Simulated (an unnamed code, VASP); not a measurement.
# SrFe2As2 in two plane-wave programs, part 3 of 3

Aim: how closely do two programs agree when they are given the same cell, functional and k mesh? The cell is taken from a series of VASP runs on this material, whose earlier steps may have relaxed, scaled or displaced it; both programs get it as it stands. Other levels of theory on this material are compared in a session of their own.

VASP 6.6.1 and the unnamed code.

So far. Step 5 (unnamed code: single point, PBE): The run ends at a pressure of -1.01 GPa, with forces up to 0.74 eV/Å. Step 6 (VASP: single point, PBE): The run ends at a pressure of -0.94 GPa, with forces up to 0.74 eV/Å.

## Step 8: VASP: single point, PBEsol, DFT+U, spin-orbit coupling

Level of this step: PBEsol, DFT+U (Fe d 2 eV), spin-orbit coupling, spin-polarised from an antiferromagnetic start; plane waves and PAW (Sr_sv, As, Fe) (VASP).

A single point gives forces, pressure and levels at one fixed geometry, so differences don't come from the geometry; what else differs is listed under the comparison.

Input file INCAR:

```
SYSTEM = SrFe2As2
PREC = Accurate
ENCUT = 400
EDIFF = 1E-07
NELM = 200
ISMEAR = 1
SIGMA = 0.15
LREAL = .FALSE.
ALGO = Normal
GGA = PS
LNONCOLLINEAR = .TRUE.
MAGMOM = 0 0 0 0 0 0 0 0 0 0 0 3.6 0 0 -3.6
NBANDS = 48
GGA_COMPAT = .FALSE.
LASPH = .TRUE.
LSORBIT = .TRUE.
LORBMOM = .TRUE.
ISYM = -1
LDAU = .TRUE.
LDAUTYPE = 2
LDAUL = -1 -1 2
LDAUU = 0 0 2
LDAUJ = 0 0 0
LDAUPRINT = 1
LMAXMIX = 4
LORBIT = 11
LWAVE = .FALSE.
LCHARG = .FALSE.
KPAR = 8
```

Input file POSCAR:

```
SrFe2As2
1.0
    0.0000000000      2.7891500000      6.1482500000
    2.7587500000      0.0000000000      6.1482500000
    2.7587500000      2.7891500000      0.0000000000
Sr As Fe
1 2 2
Direct
    0.0000000000      0.0000000000      0.0000000000
    0.6388000000      0.6388000000      0.3612000000
    0.3612000000      0.3612000000      0.6388000000
    0.2500000000      0.2500000000      0.2500000000
    0.7500000000      0.7500000000      0.7500000000
```

Input file KPOINTS:

```
Automatic mesh
0
Gamma
6 6 6
0 0 0
```

The projector-augmented-wave data sets are Sr_sv, As and Fe (PBE family, release 64).

Command:

```
$ mpirun -np 8 vasp_ncl
```

Numbers of over 12 decimals in the logs are rounded to 6 here.

Log:

```text
[banner, memory and clock lines left out]
running    8 mpi-ranks, on    1 nodes
[...]
[... a notice as in an earlier step ...]

|                                                                             |
|               ----> ADVICE to this user running VASP <----                  |
|                                                                             |
|     You enforced a specific xc type in the INCAR file but a different       |
|     [... a line on the potential file left out ...]
|     I HOPE YOU KNOW WHAT YOU ARE DOING!                                     |
|                                                                             |

 LDA part: xc-table for (Slater+PW92), standard interpolation
 POSCAR, INCAR and KPOINTS ok, starting setup
[...]
entering main loop
       N       E                     dE             d eps       ncg     rms          rms(c)
DAV:   1     0.297058730785E+03    0.29706E+03   -0.12626E+04 20736   0.122E+03
DAV:   2     0.446559753095E+01   -0.29259E+03   -0.28309E+03 20808   0.354E+02
DAV:   3    -0.302119578973E+02   -0.34678E+02   -0.33057E+02 27608   0.131E+02
DAV:   4    -0.328419500461E+02   -0.26300E+01   -0.26029E+01 33504   0.343E+01
[...]
DAV:  59    -0.291762223787E+02   -0.49721E-07   -0.22181E-06 19096   0.103E-02    0.702E-04
DAV:  60    -0.291762223245E+02    0.54200E-07   -0.23911E-06 19056   0.104E-02    0.616E-04
DAV:  61    -0.291762222693E+02    0.55247E-07   -0.78821E-07 19176   0.613E-03
   1 F= -.29176222E+02 E0= -.29178112E+02  d E =0.566946E-02  mag=    -0.0000     0.0000    -0.0005
```

Hardware: 8 MPI ranks of Intel Xeon 6975P-C (Granite Rapids), shared host.

OUTCAR, selected parts (step 8):

```text
  Total        1.0282609      0.3304950      0.2221892     -0.0010702      0.0002980      0.0003731
  in kB       17.4119805      5.5964125      3.7624237     -0.0181230      0.0050468      0.0063183
  external PRESSURE =       8.9236056 kB  Pullay stress =       0.0000000 kB

 POSITION                                       TOTAL-FORCE (eV/Angst)
 -----------------------------------------------------------------------------------
      0.00000      0.00000      0.00000         0.000391     -0.000455     -0.000001
      2.75875      2.78915      7.85500         0.000582     -0.000045     -0.118027
      2.75875      2.78915      4.44150         0.000214     -0.000652      0.118006
      1.37938      1.39457      3.07412        -0.000528      0.000334     -0.000748
      4.13813      4.18372      9.22237        -0.000659      0.000818      0.000770
 -----------------------------------------------------------------------------------
    total drift:                               -0.001644      0.001769     -0.000052

  FREE ENERGIE OF THE ION-ELECTRON SYSTEM (eV)
  ---------------------------------------------------
  free  energy   TOTEN  =       -29.1762222693 eV

  energy  without entropy=      -29.1818917267  energy(sigma->0) =      -29.17811209

 magnetization (x)
# of ion       s       p       d       tot
------------------------------------------
    1       -0.000  -0.000  -0.000  -0.000
    2        0.000  -0.000  -0.000   0.000
    3       -0.000  -0.000   0.000  -0.000
    4        0.000   0.000   0.000   0.000
    5        0.000  -0.000  -0.000  -0.000
--------------------------------------------------
tot          0.000   0.000  -0.000  -0.000

 magnetization (y)
# of ion       s       p       d       tot
------------------------------------------
    1        0.000   0.000   0.000   0.000
    2        0.000  -0.000  -0.000  -0.000
    3        0.000   0.000   0.000   0.000
    4        0.000   0.000   0.000   0.000
    5       -0.000  -0.000  -0.000  -0.000
--------------------------------------------------
tot          0.000  -0.000   0.000   0.000

 magnetization (z)
# of ion       s       p       d       tot
------------------------------------------
    1       -0.000   0.000  -0.000  -0.000
    2        0.000   0.000   0.000   0.000
    3        0.000  -0.000  -0.000   0.000
    4        0.034   0.058   2.601   2.693
    5       -0.034  -0.058  -2.601  -2.693
--------------------------------------------------
tot          0.000   0.000  -0.000   0.000

[... 1 part as in an earlier step ...]

[... 2 further parts left out ...]
[key lines of the parts left out:]
E-fermi :   5.2174
```

A U on the itinerant d states of such a compound is hard to justify; it moves the bands at the Fermi level.

## Step 9: unnamed code: single point, PBEsol, DFT+U, spin-orbit coupling

The same cell, functional, mesh and smearing now go to the unnamed code, which takes its cutoff from its data sets.

The cell is taken from a series of VASP runs on this material, whose earlier steps may have relaxed, scaled or displaced it; both programs get it as it stands.

Input file input.yaml:

```yaml
crystal:
  lattice:
    - [0.0, 2.78915, 6.14825]
    - [2.75875, 0.0, 6.14825]
    - [2.75875, 2.78915, 0.0]
  atoms:
    - { symbol: Sr, position: [0.0, 0.0, 0.0] }
    - { symbol: As, position: [0.6388, 0.6388, 0.3612] }
    - { symbol: As, position: [0.3612, 0.3612, 0.6388] }
    - { symbol: Fe, position: [0.25, 0.25, 0.25], spin: 3.6, spin_axis: [0.0, 0.0, 3.6] }
    - { symbol: Fe, position: [0.75, 0.75, 0.75], spin: 3.6, spin_axis: [0.0, 0.0, -3.6] }
hamiltonian:
  xc: pbesol
  pseudopotentials: { kind: paw_fr }
  hubbard: { sites: [{ species: Fe, l: d, u_eff: 2.0 }] }
magnetization:
  noncollinear: true
  spin_orbit: true
kpoints:
  mp_grid: { grid: [6, 6, 6] }
scf:
  occupations: { method: methfessel_paxton, width: 0.15 }
  n_extra_bands: 10
output:
  forces: true
  stress: true
  eigenvalues: true
  write_density: true
  write_potential: true
  elf: true
  volumetric_format: npy
```

Command:

```
$ dft run input.yaml --threads 2 --pin off --max-ram 4608MiB --backend cpu --events-out ev --progress --plain --runs-dir out
```

Log:

```text
[...]
k-point 1: bands = [... 68 lower, 11.8506, 11.8506, 12.8299, 12.8299, 13.2793, 13.2793, 13.4367, 13.4367, ... 6 higher]
  k-point 2: bands = [... 68 lower, 11.4940, 11.4940, 12.4891, 12.4891, 13.3488, 13.3488, 13.5395, 13.5395, ... 6 higher]
  k-point 74: bands = [... 68 lower, 11.8536, 11.8536, 12.7548, 12.7548, 13.3818, 13.3818, 13.6225, 13.6225, ... 6 higher]
Occupation matrices written to <dir>
[key lines of the parts left out:]
SCF converged after 25 iterations
Magnetization: |M| = 0.0000 μB,  M = (+0.0000, +0.0000, +0.0000) μB
Free energy (F): -22016.763350 eV
Fermi energy:    12.665806 eV
P = ⅓ Tr σ = 1.1079 GPa (11.079 kbar)
```

It took 8.5 min on 2 threads of Arm Neoverse N1, shared host; peak memory 1.9 GiB; 17 min of CPU time.

The run ends at a pressure of 1.11 GPa, with forces up to 0.12 eV/Å.

## Step 10: Comparison

What differs besides the data sets and the points named for the pairs above, as far as they apply: spin-orbit coupling enters by fully relativistic files in the unnamed code and inside the spheres in VASP; non-collinear GGA is multicollinear in the unnamed code and locally collinear in VASP; U acts on the PAW sphere in VASP and on atomic orbitals in the unnamed code, so only states and trends compare; the data sets hold 72 valence electrons in the unnamed code (fully relativistic PAW (standard-fr) files) and 36 in VASP; the unnamed code makes its cores anew for this functional, VASP keeps those of its PBE data sets. Total energies have different zeros and are not compared.

Compared:

```csv
quantity,unnamed code,VASP,difference
pressure (GPa),1.11,0.89,+0.22
"moment on Fe4, size (μB)",2.47,2.69,-0.23
"moment on Fe5, size (μB)",2.47,2.69,-0.23
```

Forces (eV/Å; atoms numbered as in POSCAR):

```csv
atom,"unnamed code x, y, z","VASP x, y, z"
Sr1,"0.000, 0.000, 0.000","0.000, 0.000, 0.000"
As2,"0.000, 0.000, -0.121","0.001, 0.000, -0.118"
As3,"0.000, 0.000, 0.121","0.000, -0.001, 0.118"
Fe4,"0.000, 0.000, 0.000","-0.001, 0.000, -0.001"
Fe5,"0.000, 0.000, 0.000","-0.001, 0.001, 0.001"
```

The forces differ by 1.3 meV/Å r.m.s., which is 3.0 % of the r.m.s. force of 0.04 eV/Å (both taken over all components).

## Step 11: Outcome

| Quantity | Value |
| --- | --- |
| r.m.s. force difference (single point, LDA) | 9.1 % of the r.m.s. force |
| difference in pressure (single point, LDA) | 0.73 GPa |
| r.m.s. force difference (single point, PBE) | 0.26 % of the r.m.s. force |
| r.m.s. force difference (single point, PBEsol, DFT+U, spin-orbit coupling) | 1.3 meV/Å |

In words: The r.m.s. force difference is 9.1 % of the r.m.s. force (single point, LDA), beyond the 3 % picked in this series as the mark of a large difference. What causes the difference of the single point, LDA pair stays open here. 4 further runs of this series are not shown here. How closely two codes agree says nothing of how well the functional describes the real material.

[Lines on the potential files, build, host, timing and source positions are cut from VASP's logs without a mark.]

[Logs are printed without paths, hosts, clocks, repeated set-up lines and the standing remarks that a program may print on its own settings, such as how far it seeks lower states.]

[Hosts, paths, dates, database ids (printed as entryN), source tags and the programs' standing remarks are cut or masked in the printed files.]
